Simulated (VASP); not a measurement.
# Al2O3 (Corundum): structure and properties in VASP

What structure and properties does LDA give Al2O3 (Corundum), and how near are they to the measured ones? The steps: relaxing cell and atoms (LDA), second relaxation, single point with fields (LDA), band structure (LDA), density of states (LDA), field gradients at the nuclei (LDA), dielectric tensor and Born charges (LDA) and bands along the symmetry lines (LDA), changed input. The start is a cell from a database of measured crystal structures.

Method: LDA; plane waves and PAW (Al, O), in VASP 6.6.1.

**Measured values to reproduce.**

For Al2O3, corundum (one undoped alumina crystal), “Standard Reference Material (SRM 1990) For Single Crystal Diffractometer Alignment” (2001, pmc:4865310) gives, by single-crystal X-ray diffraction: lattice constant a (a, hexagonal setting) 4.75999 ± 3e-05 Å; lattice constant c (c, hexagonal setting) 12.9948 ± 7e-05 Å.

For Al2O3, alpha (corundum) (high-purity reference sample), “Multi-petahertz electron interference in Cr:Al2O3 solid-state material” (2018, pmc:5906618) quotes earlier work: band gap (optical band gap of host from absorption) 8.7 eV [literature value quoted for a high-purity sample; optical absorption edge, temperature …].

## (1) Starting point

Before any relaxation, the start is as follows. Symmetry: R-3c, No. 167, trigonal system. Conventional cell: a = 4.760 Å, b = 4.760 Å, c = 12.996 Å, α = 90.00°, β = 90.00°, γ = 120.00°. Nearest to Al lie 6 O at 1.85 to 1.97 Å. Nearest to O lie 4 Al at 1.85 to 1.97 Å. Farther neighbours and most contacts between anions are not listed.

## (2) Relaxing cell and atoms (LDA)

Properties are meant for the cell that this level of theory prefers, so cell and atoms are relaxed first (ISIF = 3) until forces and stress are small; EDIFFG sets the threshold. LDA, the lowest rung, knows the local density alone.

INCAR

```
SYSTEM = Al2O3
PREC = Accurate
ENCUT = 520
EDIFF = 1E-06
NELM = 100
ISMEAR = 0
SIGMA = 0.05
LREAL = .FALSE.
ALGO = Normal
GGA = CA
NBANDS = 34
LORBIT = 11
LWAVE = .FALSE.
LCHARG = .FALSE.
KPAR = 4
IBRION = 2
NSW = 60
ISIF = 3
EDIFFG = -0.01
```

POSCAR

```
Al2O3
1.0
    2.3802500000      1.3742379782      4.3318666667
   -2.3802500000      1.3742379782      4.3318666667
    0.0000000000     -2.7484759565      4.3318666667
Al O
4 6
Direct
    0.8521600000      0.8521600000      0.8521600000
    0.6478400000      0.6478400000      0.6478400000
    0.1478400000      0.1478400000      0.1478400000
    0.3521600000      0.3521600000      0.3521600000
    0.0566800000      0.7500000000      0.4433200000
    0.7500000000      0.4433200000      0.0566800000
    0.4433200000      0.0566800000      0.7500000000
    0.9433200000      0.2500000000      0.5566800000
    0.2500000000      0.5566800000      0.9433200000
    0.5566800000      0.9433200000      0.2500000000
```

KPOINTS

```
Automatic mesh
0
Gamma
6 6 6
0 0 0
```

The projector-augmented-wave data sets are Al and O (LDA family, release 64).

Command:

```bash
$ mpirun -np 4 vasp_std
```

Output:

```text
[banner, memory and clock lines left out]
running    4 mpi-ranks, on    1 nodes
 distrk:  each k-point on    1 cores,    4 groups
 distr:  one band on    1 cores,    1 groups

 POSCAR found type information on POSCAR AlO
 POSCAR found :  2 types and      10 ions
 LDA part: xc-table for (Slater(with rela. corr.)+CA(PZ))
 , standard interpolation
 POSCAR, INCAR and KPOINTS ok, starting setup
 FFT: planning ... GRIDC
 FFT: planning ... GRID_SOFT
 FFT: planning ... GRID
 WAVECAR not read
 entering main loop
       N       E                     dE             d eps       ncg     rms          rms(c)
DAV:   1     0.217483004445E+03    0.21748E+03   -0.25375E+04  2176   0.134E+03
DAV:   2    -0.791291604886E+02   -0.29661E+03   -0.28646E+03  2782   0.289E+02
DAV:   3    -0.913784030042E+02   -0.12249E+02   -0.12211E+02  2806   0.604E+01
DAV:   4    -0.914669795263E+02   -0.88577E-01   -0.88522E-01  2656   0.595E+00
DAV:   5    -0.914678466893E+02   -0.86716E-03   -0.86700E-03  2770   0.584E-01    0.175E+01
DAV:   6    -0.832753168043E+02    0.81925E+01   -0.30205E+01  2660   0.291E+01    0.627E+00
DAV:   7    -0.831703299081E+02    0.10499E+00   -0.82109E-01  2642   0.458E+00    0.319E+00
DAV:   8    -0.830901790932E+02    0.80151E-01   -0.75160E-02  2704   0.207E+00    0.734E-01
DAV:   9    -0.830833998024E+02    0.67793E-02   -0.12615E-02  2774   0.593E-01    0.268E-01
DAV:  10    -0.830834766806E+02   -0.76878E-04   -0.45817E-04  2600   0.134E-01    0.609E-02
DAV:  11    -0.830834542068E+02    0.22474E-04   -0.13695E-04  2670   0.686E-02    0.247E-02
DAV:  12    -0.830834544171E+02   -0.21025E-06   -0.39906E-06  2742   0.133E-02
   1 F= -.83083454E+02 E0= -.83083454E+02  d E =-.830835E+02
 curvature:   0.00 expect dE= 0.000E+00 dE for cont linesearch  0.000E+00
 trial: gam= 0.00000 g(F)=  0.505E-02 g(S)=  0.850E-01 ort = 0.000E+00 (trialstep = 0.100E+01)
 search vector abs. value=  0.900E-01
 bond charge predicted
       N       E                     dE             d eps       ncg     rms          rms(c)
DAV:   1    -0.834145664055E+02   -0.33111E+00   -0.80004E+00  2582   0.188E+01    0.430E+00
DAV:   2    -0.830929887679E+02    0.32158E+00   -0.12002E+00  2566   0.620E+00    0.722E-01
DAV:   3    -0.830886096109E+02    0.43792E-02   -0.36742E-02  2518   0.106E+00    0.273E-01
DAV:   4    -0.830864286592E+02    0.21810E-02   -0.30688E-03  2602   0.347E-01    0.111E-01
DAV:   5    -0.830862592949E+02    0.16936E-03   -0.59099E-04  2702   0.135E-01    0.206E-02
DAV:   6    -0.830862601948E+02   -0.89990E-06   -0.96754E-06  2518   0.201E-02
   2 F= -.83086260E+02 E0= -.83086260E+02  d E =-.280578E-02
[...]
3 F= -.83106893E+02 E0= -.83106893E+02  d E =-.234384E-01
[...]
4 F= -.83106888E+02 E0= -.83106888E+02  d E =-.234331E-01
[...]
5 F= -.83107156E+02 E0= -.83107156E+02  d E =-.268896E-03
 trial-energy change:   -0.000269  1 .order   -0.000268   -0.000655    0.000120
 step:   0.7660(harm=  0.7660)  dis= 0.00123  next Energy=   -83.107165 (dE=-0.277E-03)
 bond charge predicted
       N       E                     dE             d eps       ncg     rms          rms(c)
DAV:   1    -0.831071674451E+02   -0.10852E-04   -0.22315E-03  2200   0.288E-01    0.162E-02
DAV:   2    -0.831071676134E+02   -0.16832E-06   -0.55562E-05  2804   0.431E-02    0.927E-03
DAV:   3    -0.831071654054E+02    0.22080E-05   -0.21504E-06  1972   0.110E-02    0.345E-03
DAV:   4    -0.831071651944E+02    0.21103E-06   -0.11293E-06  1222   0.678E-03
   6 F= -.83107165E+02 E0= -.83107165E+02  d E =-.277645E-03
 curvature:  -0.39 expect dE=-0.155E-04 dE for cont linesearch -0.293E-07
 trial: gam=-0.01169 g(F)=  0.775E-05 g(S)=  0.318E-04 ort = 0.744E-05 (trialstep = 0.878E+00)
 search vector abs. value=  0.394E-04
 reached required accuracy - stopping structural energy minimisation
```

Run time: 98 s. Hardware: 4 MPI ranks of AMD EPYC 7R43, shared host; peak memory 0.79 GiB.

Lines that name or quote the potential files are left out of all logs, and their timing lines are given in words.

From OUTCAR (step 2):

```text
ion  position               nearest neighbor table
   1  0.852  0.852  0.852-   8 1.85   9 1.85  10 1.85   6 1.97   7 1.97   5 1.97   2 2.66   3 2.79
                             3 2.79   3 2.79   2 3.22   2 3.22   2 3.22
   2  0.648  0.648  0.648-   9 1.85   8 1.85  10 1.85   5 1.97   7 1.97   6 1.97   1 2.66   4 2.79
                             4 2.79   4 2.79   1 3.22   1 3.22   1 3.22
   3  0.148  0.148  0.148-   5 1.85   6 1.85   7 1.85   9 1.97  10 1.97   8 1.97   4 2.66   1 2.79
                             1 2.79   1 2.79   4 3.22   4 3.22   4 3.22
   4  0.352  0.352  0.352-   6 1.85   5 1.85   7 1.85   8 1.97  10 1.97   9 1.97   3 2.66   2 2.79
                             2 2.79   2 2.79   3 3.22   3 3.22   3 3.22
   5  0.057  0.750  0.443-   3 1.85   4 1.85   2 1.97   1 1.97
   6  0.750  0.443  0.057-   4 1.85   3 1.85   1 1.97   2 1.97
   7  0.443  0.057  0.750-   3 1.85   4 1.85   1 1.97   2 1.97
   8  0.943  0.250  0.557-   1 1.85   2 1.85   4 1.97   3 1.97
   9  0.250  0.557  0.943-   2 1.85   1 1.85   3 1.97   4 1.97
  10  0.557  0.943  0.250-   1 1.85   2 1.85   3 1.97   4 1.97

  LATTYP: Found a trigonal (rhomboedric) cell.
 ALAT       =     5.1302230849
 COS(alpha) =     0.5694707703

 Subroutine GETGRP returns: Found 12 space group operations
 (whereof  6 operations were pure point group operations)

The static configuration has the point symmetry S_6 .
 The point group associated with its full space group is D_3d.

 Found     32 irreducible k-points:

   k-points           NKPTS =     32   k-points in BZ     NKDIM =     32   number of bands    NBANDS=     34

   dimension x,y,z NGX =    40 NGY =   40 NGZ =   40
   dimension x,y,z NGXF=    80 NGYF=   80 NGZF=   80

   ENCUT  =  520.0 eV  38.22 Ry    6.18 a.u.   9.54  9.54  9.54*2*pi/ulx,y,z

   NELECT =      48.0000    total number of electrons

 k-points in reciprocal lattice and weights: Automatic mesh
   0.00000000  0.00000000  0.00000000       0.005
   0.16666667  0.00000000  0.00000000       0.028
   0.33333333 -0.00000000 -0.00000000       0.028
   0.50000000 -0.00000000 -0.00000000       0.014
   0.16666667  0.16666667  0.00000000       0.028
   0.33333333  0.16666667 -0.00000000       0.056
   0.50000000  0.16666667  0.00000000       0.056
  -0.33333333  0.16666667  0.00000000       0.056
  -0.16666667  0.16666667  0.00000000       0.028
[...]
-0.33333333  0.50000000  0.33333333       0.028
   0.50000000  0.50000000  0.50000000       0.005

 average (electrostatic) potential at core
       1 -69.4268       2 -69.4268       3 -69.4268       4 -69.4268       5 -68.0269
       6 -68.0269       7 -68.0269       8 -68.0269       9 -68.0269      10 -68.0269

 E-fermi :   6.3295

 k-point     1 :       0.0000    0.0000    0.0000
  band No.  band energies     occupation
    ...
     20       5.5117      2.00000
     21       5.5117      2.00000
     22       5.9908      2.00000
     23       5.9908      2.00000
     24       6.0319      2.00000
     25      12.4361      0.00000
     26      15.0984      0.00000
     27      16.7908      0.00000
     28      17.5559      0.00000
     29      17.5559      0.00000
    ...

 k-point     2 :       0.1667    0.0000    0.0000
  band No.  band energies     occupation
    ...
     20       5.1371      2.00000
     21       5.3142      2.00000
     22       5.6779      2.00000
     23       5.9490      2.00000
     24       5.9796      2.00000
     25      13.0516      0.00000
     26      15.6090      0.00000
     27      16.3642      0.00000
     28      17.1131      0.00000
     29      17.3005      0.00000
    ...

 k-point     3 :       0.3333   -0.0000   -0.0000
  band No.  band energies     occupation
    ...
     20       4.6448      2.00000
     21       5.1509      2.00000
     22       5.4666      2.00000
     23       5.7938      2.00000
     24       5.8390      2.00000
     25      14.3307      0.00000
     26      15.8370      0.00000
     27      16.1002      0.00000
     28      16.5999      0.00000
     29      16.8703      0.00000
    ...

  Total        0.0526049      0.0526049      0.0323692      0.0000000     -0.0000000      0.0000000
  in kB        1.0096546      1.0096546      0.6212663      0.0000000     -0.0000000      0.0000000
  external PRESSURE =       0.8801918 kB  Pullay stress =       0.0000000 kB

  energy-cutoff  :      520.00
  volume of cell :       83.48
      direct lattice vectors                 reciprocal lattice vectors
     2.367062006  1.366623886  4.300848642     0.211232320  0.121955037  0.077504084
    -2.367062006  1.366623886  4.300848642    -0.211232320  0.121955037  0.077504084
    -0.000000000 -2.733247773  4.300848642     0.000000000 -0.243910074  0.077504084

 POSITION                                       TOTAL-FORCE (eV/Angst)
 -----------------------------------------------------------------------------------
     -0.00000     -0.00000     10.99256        -0.000000     -0.000000      0.006304
     -0.00000     -0.00000      8.36126         0.000000      0.000000     -0.006304
     -0.00000     -0.00000      1.90999         0.000000      0.000000     -0.006304
     -0.00000     -0.00000      4.54129        -0.000000     -0.000000      0.006304
     -1.64330     -0.11302      5.37606        -0.000262     -0.000454     -0.000000
      0.72377      1.47965      5.37606        -0.000262      0.000454      0.000000
      0.91953     -1.36662      5.37606         0.000524      0.000000      0.000000
      1.64330      0.11302      7.52649         0.000262      0.000454      0.000000
     -0.72377     -1.47965      7.52649         0.000262     -0.000454     -0.000000
     -0.91953      1.36662      7.52649        -0.000524      0.000000      0.000000
 -----------------------------------------------------------------------------------
    total drift:                               -0.000000     -0.000000      0.000000

  FREE ENERGIE OF THE ION-ELECTRON SYSTEM (eV)
  ---------------------------------------------------
  free  energy   TOTEN  =       -83.1071651944 eV

  energy  without entropy=      -83.1071651944  energy(sigma->0) =      -83.10716519

 reached required accuracy - stopping structural energy minimisation

 total charge
# of ion       s       p       d       tot
------------------------------------------
    1        0.321   0.425   0.000   0.746
    2        0.321   0.425   0.000   0.746
    3        0.321   0.425   0.000   0.746
    4        0.321   0.425   0.000   0.746
    5        1.536   3.637   0.000   5.173
    6        1.536   3.637   0.000   5.173
    7        1.536   3.637   0.000   5.173
    8        1.536   3.637   0.000   5.173
    9        1.536   3.637   0.000   5.173
   10        1.536   3.637   0.000   5.173
--------------------------------------------------
tot         10.501  23.520   0.000  34.022

[... 3 further parts left out ...]
```

The gap is read on the k-mesh alone, so it is an upper bound where the band edges lie off the mesh. The run keeps the 12 symmetry operations of its start, so it cannot find a distortion of lower symmetry.

Step by step:

| step | energy less that of the first step (eV) | largest force (eV/Å) | pressure (GPa) | volume (Å³) |
| --- | --- | --- | --- | --- |
| 1 | 0.0000 | 0.1234 | -4.56 | 85.02 |
| 2 | -0.0028 | 0.0638 | 4.70 | 82.07 |
| 3 | -0.0234 | 0.0321 | 0.06 | 83.48 |
| 4 | -0.0234 | 0.0301 | 0.17 | 83.45 |
| 5 | -0.0237 | 0.0125 | 0.07 | 83.48 |
| 6 | -0.0237 | 0.0063 | 0.09 | 83.48 |

| conventional cell, symmetrised | before | after | change |
| --- | --- | --- | --- |
| a (Å) | 4.760 | 4.734 | -0.6 % |
| b (Å) | 4.760 | 4.734 | -0.6 % |
| c (Å) | 12.996 | 12.903 | -0.7 % |
| volume (Å³/atom) | 8.50 | 8.35 | -1.8 % |

Final coordinates:

```
Al O
1.0
     2.36706    1.36662    4.30085
    -2.36706    1.36662    4.30085
     0.00000   -2.73325    4.30085
Al O
4 6
Direct
  0.85197 0.85197 0.85197
  0.64803 0.64803 0.64803
  0.14803 0.14803 0.14803
  0.35197 0.35197 0.35197
  0.05577 0.75000 0.44423
  0.75000 0.44423 0.05577
  0.44423 0.05577 0.75000
  0.94423 0.25000 0.55577
  0.25000 0.55577 0.94423
  0.55577 0.94423 0.25000
```

This step gave:

```yaml
electrons: 48
bands: 34
irreducible_k_points: 32
symmetry_operations: 12
free_energy_toten: -83.1072 eV
fermi_energy: 6.330 eV
pressure: 0.08802 GPa
metallic: no
valence_top_at_k: 0, 0, 0
conduction_bottom_at_k: 0, 0, 0
least_direct_gap_at_k: 0, 0, 0
scf_cycles_over_all_ionic_steps: 36
gap_on_the_k_mesh: 6.404 eV
least_direct_gap_on_the_k_mesh: 6.404 eV
```

It ends with a largest force of 0.006 eV/Å and a pressure of 0.09 GPa. The volume lies -1.8 % from that of the database's start, which holds the thermal and zero-point expansion of its experiment.

(Continued in part 2 of 6.)

[Lines on the potential files, build, host, timing and source positions are cut from VASP's logs without a mark.]

[Logs are printed without paths, hosts, clocks, repeated set-up lines and the standing remarks that a program may print on its own settings, such as how far it seeks lower states.]

[Hosts, paths, dates, database ids (printed as entryN), source tags and the programs' standing remarks are cut or masked in the printed files.]

[A measured line is paired with the nearest computed mode of its activity, which favours agreement.]

[In band tables of VASP the shares of atoms and orbitals are scaled to a sum of 1 inside the atoms' spheres.]
